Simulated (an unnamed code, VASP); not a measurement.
# Cross-check of Al2O3 (Corundum) between VASP and the unnamed code

Wanted: the spread between two codes on one cell, functional and k mesh. The structure shown comes from an earlier run, which isn't shown and may have moved the atoms alone.

Method: plane waves, with VASP 6.6.1 beside it; PBE, in the unnamed code.

## Step 1: The starting structure

It takes space group R-3c (No. 167, trigonal). The conventional cell has a = 4.760 Å, b = 4.760 Å, c = 12.996 Å, α = 90.00°, β = 90.00°, γ = 120.00°. Al has 6 O at 1.86 to 1.97 Å nearest. Nearest to O lie 4 Al at 1.86 to 1.97 Å. Farther neighbours and most contacts between anions are not listed.

## Step 2: unnamed code: elastic constants, PBE

The unnamed code runs on its PAW soft_1 files.

Elastic constants are differences of stresses under small strains, so they test the stress and the mesh.

input.yaml

```yaml
crystal:
  lattice:
    - [2.38025, 1.3742379782, 4.3318666667]
    - [-2.38025, 1.3742379782, 4.3318666667]
    - [0.0, -2.7484759565, 4.3318666667]
  atoms:
    - { symbol: Al, position: [0.352024087, 0.352024087, 0.352024087] }
    - { symbol: Al, position: [0.147975913, 0.147975913, 0.147975913] }
    - { symbol: Al, position: [0.647975913, 0.647975913, 0.647975913] }
    - { symbol: Al, position: [0.852024087, 0.852024087, 0.852024087] }
    - { symbol: O, position: [0.5564668031, 0.9435331969, 0.25] }
    - { symbol: O, position: [0.25, 0.5564668031, 0.9435331969] }
    - { symbol: O, position: [0.9435331969, 0.25, 0.5564668031] }
    - { symbol: O, position: [0.4435331969, 0.0564668031, 0.75] }
    - { symbol: O, position: [0.75, 0.4435331969, 0.0564668031] }
    - { symbol: O, position: [0.0564668031, 0.75, 0.4435331969] }
kpoints:
  mp_grid: { grid: [6, 6, 6] }
hamiltonian:
  xc: pbe
  pseudopotentials: { kind: paw, paw: { folder: soft_1 } }
scf:
  occupations: { method: fixed }
output:
  forces: true
  stress: true
  eigenvalues: true
elastic:
  mode: relaxed_ion
  stencil: two_point
```

The run is started by

```
$ dft run input.yaml --threads 4 --pin off --max-ram 8192MiB --backend cpu --events-out ev --progress --plain --runs-dir out
```

Numbers of over 12 decimals in the logs are rounded to 6 here.

What it wrote:

```text
Engine: dft, x86_64-unknown-linux-gnu
Pseudopotentials: kind: paw
Pseudopotential: Al, paw, valence charge 3, recommended cutoff 420 eV (normal), soft_1/Al.paw
Pseudopotential: O, paw, valence charge 6, recommended cutoff 420 eV (normal), soft_1/O.paw
Functional definition: PBE
  parameter kappa = 0.804
  parameter beta = 0.066725
  exchange = pbe_x(kappa = kappa, mu = beta*pi^2/3)
  correlation = pbe_c(beta = beta)
Crystal: 10 atoms, lattice volume = 85.018 Å³
Basis set: ecut = 420 eV, 1653 PW (Γ), exchange–correlation on 72×72×72 points (8 copies of the dense FFT grid, shifted against one another)
Bands: 34, of which v1, the nominal top of the filled ones, is band 24 counted from 1 (23 counted from 0)
Symmetry: 12 space group operations
Space group: R-3c (ITA 167), of the structure as read, at distance tolerance 4.4e-5 Å
k-points: 32 of 216
Non-local potential: Al, projectors of the file, l = 0: 2, l = 1: 2, l = 2: 1
Non-local potential: O, projectors of the file, l = 0: 2, l = 1: 2, l = 2: 1
PAW form: soft (Blöchl's): semilocal exchange-correlation on the pseudo side does not see the compensation charge
PAW one-centre angular grid: Al, 110 points (default); XC on 64 Gauss nodes
PAW one-centre angular grid: O, 110 points (default); XC on 64 Gauss nodes
Initial density: superposition of atomic densities (chi_scale 0.1, normalization cell, long waves kept (reshape's long-wave potential 0.00 eV rms))
Initial wavefunctions: pseudopotential atomic-orbital guess
Functional: x = pbe(κ = 0.804, μ = 0.219515), c = pbe(β = 0.066725)
SCF iter   1: F=—  HF=-5573.282401 eV  |F-HF|=—  |Δ(HF+E_count)|=         —  Δρ=1.32e-1  dr2=1.37e1  ethr=3.10e-3  ⟨swp⟩=5.1  Hψ=4105  notcnv=0  defer=221
preconditioner: auto → Resta (q_TF=auto, 2.480 Å⁻¹)  ε∞=3.3  [insulator: Δε(μ)=7.225 eV  Ē_g=18.523 eV  n_scr=20 (ndim 8)  ℏωp=27.9 eV  f_vac=0.000  ε∞_Penn≈3.3]
SCF iter   2: F=—  HF=-5569.696093 eV  |F-HF|=—  |Δ(HF+E_count)|=    3.59e0  Δρ=4.29e-2  dr2=7.72e-1  ethr=3.10e-3  ⟨swp⟩=2.8  Hψ=2337  notcnv=0  defer=234
SCF iter   3: F=—  HF=-5569.601588 eV  |F-HF|=—  |Δ(HF+E_count)|=   9.45e-2  Δρ=2.21e-2  dr2=2.33e-1  ethr=1.61e-3  ⟨swp⟩=1.8  Hψ=999  notcnv=0  defer=246
SCF iter   4: F=—  HF=-5569.599612 eV  |F-HF|=—  |Δ(HF+E_count)|=   1.98e-3  Δρ=1.49e-3  dr2=9.80e-4  ethr=4.86e-4  ⟨swp⟩=3.0  Hψ=1790  notcnv=0  defer=252
SCF iter   5: F=—  HF=-5569.601076 eV  |F-HF|=—  |Δ(HF+E_count)|=   1.46e-3  Δρ=2.02e-4  dr2=4.12e-5  ethr=2.04e-6  ⟨swp⟩=2.0  Hψ=1696  notcnv=0  defer=256
SCF iter   6: F=—  HF=-5569.601122 eV  |F-HF|=—  |Δ(HF+E_count)|=   4.66e-5  Δρ=4.92e-5  dr2=2.26e-6  ethr=8.59e-8  ⟨swp⟩=2.0  Hψ=1733  notcnv=0  defer=244
SCF iter   7: F=—  HF=-5569.601125 eV  |F-HF|=—  |Δ(HF+E_count)|=   2.57e-6  Δρ=5.69e-6  dr2=1.81e-8  ethr=4.72e-9  ⟨swp⟩=2.0  Hψ=1834  notcnv=0  defer=166
SCF iter   8: F=—  HF=-5569.601125 eV  |F-HF|=—  |Δ(HF+E_count)|=   2.06e-8  Δρ=1.00e-6  dr2=7.40e-10  ethr=3.77e-11  ⟨swp⟩=2.3  Hψ=1696  notcnv=0  defer=167
SCF iter   9: F=—  HF=-5569.601125 eV  |F-HF|=—  |Δ(HF+E_count)|=  6.17e-10  Δρ=1.56e-7  dr2=1.58e-11  ethr=1.54e-12  ⟨swp⟩=2.5  Hψ=1720  notcnv=0  defer=167
SCF iter  10: F=—  HF=-5569.601125 eV  |F-HF|=—  |Δ(HF+E_count)|=  1.27e-11  Δρ=2.86e-8  dr2=4.52e-13  ethr=3.29e-14 (applied; sched 1.00e-12)  ⟨swp⟩=2.2  Hψ=1616  notcnv=0  defer=167
[...]
SCF 1 converged in 12 iterations: F = -5569.601125 eV  dr2 = 8.96e-15
  greatest PAW one-centre occupation: 0.858 electrons in one spin orbital (limit 2), on the O atom at site 9 (counted from 0), in its partial waves of l = 0
Crystal: 10 atoms, lattice volume = 84.848 Å³
Symmetry: 4 space group operations
k-points: 68 of 216
Initial density: handed on by an earlier stage of this run
Initial wavefunctions: pseudopotential atomic-orbital guess (no wavefunctions were taken with the density)
[...]
preconditioner: auto → Resta (q_TF=auto, 2.481 Å⁻¹)  ε∞=3.5  [insulator: Δε(μ)=6.235 eV  Ē_g=17.638 eV  n_scr=20 (ndim 8)  ℏωp=27.9 eV  f_vac=0.000  ε∞_Penn≈3.5]
[...]
SCF 35 converged in 6 iterations: F = -5569.600997 eV  dr2 = 5.89e-14
relax step   3: F+E_penalty+E_count = -5569.60099666 eV  Δ(F+E_penalty+E_count) = -2.870e-8 eV  max|allowed force component| = 1.261e-4 eV/Å  Δτ_max = 0.0000 Å  (6 SCF iters, accepted)
[...]
SCF iter   5: F=-5569.600997 eV  HF=-5569.600997 eV  |F-HF|=1.82e-12  |Δ(HF+E_count)|=    0.00e0  Δρ=1.36e-8  dr2=5.95e-14  ethr=1.00e-12  ⟨swp⟩=4.0  Hψ=7222  notcnv=0
SCF 36 converged in 5 iterations: F = -5569.600997 eV  dr2 = 5.95e-14
relax step   4: F+E_penalty+E_count = -5569.60099667 eV  Δ(F+E_penalty+E_count) = -1.851e-9 eV  max|allowed force component| = 2.403e-5 eV/Å  Δτ_max = 0.0000 Å  (5 SCF iters, accepted)
iter 1 solved again at ethr=1.00e-12 eV; its pass at ethr=3.10e-3 eV (dr2=8.43e-11 eV) is discarded
SCF iter   1: F=—  HF=-5569.601005 eV  |F-HF|=—  |Δ(HF+E_count)|=         —  Δρ=4.04e-7  dr2=1.05e-10  ethr=1.00e-12  ⟨swp⟩=2.1  Hψ=8893  notcnv=0  defer=271
SCF iter   2: F=—  HF=-5569.600997 eV  |F-HF|=—  |Δ(HF+E_count)|=   8.01e-6  Δρ=2.47e-7  dr2=3.68e-11  ethr=2.18e-13 (applied; sched 1.00e-12)  ⟨swp⟩=3.4  Hψ=4471  notcnv=0  defer=271
SCF iter   3: F=—  HF=-5569.600997 eV  |F-HF|=—  |Δ(HF+E_count)|=  1.82e-12  Δρ=1.32e-7  dr2=1.11e-11  ethr=7.66e-14 (applied; sched 1.00e-12)  ⟨swp⟩=2.0  Hψ=3267  notcnv=0  defer=271
SCF iter   4: F=—  HF=-5569.600997 eV  |F-HF|=—  |Δ(HF+E_count)|=  9.09e-13  Δρ=8.36e-8  dr2=4.56e-12  ethr=2.31e-14 (applied; sched 1.00e-12)  ⟨swp⟩=1.0  Hψ=2046  notcnv=0  defer=271
SCF iter   5: F=—  HF=-5569.600997 eV  |F-HF|=—  |Δ(HF+E_count)|=    0.00e0  Δρ=5.04e-8  dr2=1.68e-12  ethr=9.51e-15 (applied; sched 1.00e-12)  ⟨swp⟩=1.0  Hψ=2046  notcnv=0  defer=271
SCF iter   6: F=—  HF=-5569.600997 eV  |F-HF|=—  |Δ(HF+E_count)|=  9.09e-13  Δρ=2.63e-8  dr2=4.63e-13  ethr=3.50e-15 (applied; sched 1.00e-12)  ⟨swp⟩=1.1  Hψ=2146  notcnv=0  defer=271
SCF iter   7: F=—  HF=-5569.600997 eV  |F-HF|=—  |Δ(HF+E_count)|=    0.00e0  Δρ=1.78e-8  dr2=2.10e-13  ethr=9.66e-16 (applied; sched 1.00e-12)  ⟨swp⟩=1.0  Hψ=2046  notcnv=0  defer=271
SCF iter   8: F=-5569.600997 eV  HF=-5569.600997 eV  |F-HF|=1.82e-12  |Δ(HF+E_count)|=  1.82e-12  Δρ=8.47e-9  dr2=4.70e-14  ethr=1.00e-12  ⟨swp⟩=3.0  Hψ=5849  notcnv=0
SCF 37 converged in 8 iterations: F = -5569.600997 eV  dr2 = 4.70e-14
SCF converged after 12 iterations
Free energy (F): -5569.601125 eV
Harris-Foulkes:  -5569.601125 eV  (|F-HF|=0.00e0)
Internal energy: -5569.601125 eV  (E = F + TS)
E sigma→0 (E₀):  -5569.601125 eV
Fermi energy:    7.704892 eV
--- Per-component energies (eV) ---
  E_band       = 65.044565
  E_kinetic    = 1142.639542
  E_local      = -1962.674176  (includes V_loc(G=0)·N_el)
  E_nonlocal   = 351.494735
  E_hartree    = 747.275899
  E_xc         = -592.518770
  E_vxc        = -681.467665  (∫ρ·V_xc dr)
  E_paw        = -2858.397538  (= ΣΔE_a)
  E_vpaw       = -279.504415  (= ΣTr[D̂ρ^β])
  E_aug_tail   = 0.004748  (compensation charges beyond the density's cutoff)
  E_ewald      = -2397.425566
  E_smearing   = -0.000000  (= −TS)
  E_closure    = 0.000000  (closes the sum)
  Σ components = -5569.601125   (vs F -5569.601125, Δ=0.00e0)
--- Forces (eV/Å), atoms counted from 1 ---
  atom   1  Al    -0.00000000     0.00000000    -0.00000941
  atom   2  Al    -0.00000000    -0.00000000     0.00000941
  atom   3  Al     0.00000000    -0.00000000     0.00000941
  atom   4  Al     0.00000000     0.00000000    -0.00000941
  atom   5  O     -0.00001501     0.00000000    -0.00000000
  atom   6  O      0.00000751    -0.00001300    -0.00000000
  atom   7  O      0.00000751     0.00001300     0.00000000
  atom   8  O      0.00001501    -0.00000000    -0.00000000
  atom   9  O     -0.00000751     0.00001300     0.00000000
  atom  10  O     -0.00000751    -0.00001300    -0.00000000
  max |Σ_I F_I| component: 3.47e-18 eV/Å
--- Stress (GPa, compression-positive) ---
        7.390108       0.000000       0.000000
        0.000000       7.390108       0.000000
        0.000000       0.000000       6.890067
  P = ⅓ Tr σ = 7.2234 GPa (72.234 kbar)
--- Band table (eV; the first three rows and the last of 32) ---
  k-point 0: bands = [... 20 lower, 7.2116, 7.6655, 7.6655, 7.7049, 13.9312, 16.8717, 18.4816, 19.2571, ... 6 higher]
  k-point 1: bands = [... 20 lower, 7.0226, 7.3609, 7.6255, 7.6551, 14.5606, 17.3774, 18.0467, 18.9368, ... 6 higher]
  k-point 2: bands = [... 20 lower, 6.8630, 7.1586, 7.4778, 7.5206, 15.8737, 17.5383, 17.8847, 18.2425, ... 6 higher]
  k-point 31: bands = [... 20 lower, 7.3285, 7.3285, 7.3285, 7.3285, 16.3914, 16.3914, 18.8374, 18.8374, ... 6 higher]
--- Elastic constants: 3 strain directions × 2 members + reference (group order 12) ---
  dense FFT box of the reference and of every strained cell: 36×36×36
  strains applied: 11, 33, 23; error gains: componentwise 1.00 (the most a stress slope's error grows in a printed constant), spectral 1.41 (1 for all six strains in a standard setting)
  C = ∂σ_k/∂η_j (tension-positive GPa; Voigt order 11 22 33 23 13 12):
       489.289    170.522    131.218     18.972      0.000      0.000
       170.522    489.289    131.218    -18.972      0.000      0.000
       130.722    130.722    487.367     -0.000      0.000      0.000
        18.993    -18.993     -0.000    145.830      0.000      0.000
         0.000     -0.000      0.000      0.000    145.830     18.993
         0.000     -0.000      0.000      0.000     18.972    159.383
  reference stress σ⁰ (GPa):     -7.390     -7.390     -6.890     -0.000     -0.000     -0.000
  C* (energy form; C + prestress term) asymmetry max|C*_kj − C*_jk| = 2.134e-2 GPa — a small one proves nothing (zero by symmetry where the batch's group is 432, −43m or m−3m); a large one is finite-difference/SCF noise where every solve meets its electron count
  moduli (Voigt/Reuss/Hill, GPa): K = 258.99/258.64/258.81   G = 159.11/155.83/157.47   E = 392.75   ν = 0.247
  mechanically stable: yes (min eigenvalue of sym C = 132.45 GPa)
  strain η (Voigt 11):  stress-route row diagonal C_11 = 489.29 GPa, energy-path curvature d²(F+E_count+ΔE)/dδ²/Ω₀ = 489.57 GPa
         δ    σ_11 (GPa)             F (eV)   n_scf  n_hpsi   n_pw
    -2.000e-3      -8.3730       -5569.5928156       8   33093   1677   relax 7 steps, max|allowed force component| 1.86e-6 eV/Å
     2.000e-3      -6.4159       -5569.6084591       9   34890   1680   relax 4 steps, max|allowed force component| 2.40e-5 eV/Å
  strain η (Voigt 33):  stress-route row diagonal C_33 = 487.37 GPa, energy-path curvature d²(F+E_count+ΔE)/dδ²/Ω₀ = 487.66 GPa
         δ    σ_33 (GPa)             F (eV)   n_scf  n_hpsi   n_pw
    -2.000e-3      -7.8682       -5569.5932892       9   16474   1680   relax 5 steps, max|allowed force component| 9.00e-6 eV/Å
     2.000e-3      -5.9187       -5569.6079451       8   15620   1680   relax 3 steps, max|allowed force component| 5.57e-7 eV/Å
  strain η (Voigt 23):  stress-route row diagonal C_44 = 145.83 GPa, energy-path curvature d²(F+E_count+ΔE)/dδ²/Ω₀ = 149.45 GPa
         δ    σ_23 (GPa)             F (eV)   n_scf  n_hpsi   n_pw
    -2.000e-3      -0.2918       -5569.6009772       8   31777   1680   relax 7 steps, max|allowed force component| 1.42e-6 eV/Å
     2.000e-3       0.2915       -5569.6009967       8   31852   1680   relax 4 steps, max|allowed force component| 2.40e-5 eV/Å
```

The job ended after 2.5 min (4 threads of Intel Xeon at 2.50GHz (Skylake/Cascade Lake), shared host; peak memory 0.54 GiB).

[end of part 1 of 2]

[Lines on the potential files, build, host, timing and source positions are cut from VASP's logs without a mark.]

[Logs are printed without paths, hosts, clocks, repeated set-up lines and the standing remarks that a program may print on its own settings, such as how far it seeks lower states.]

[Hosts, paths, dates, database ids (printed as entryN), source tags and the programs' standing remarks are cut or masked in the printed files.]

[VASP runs that did not converge can be left out without a line of their own.]
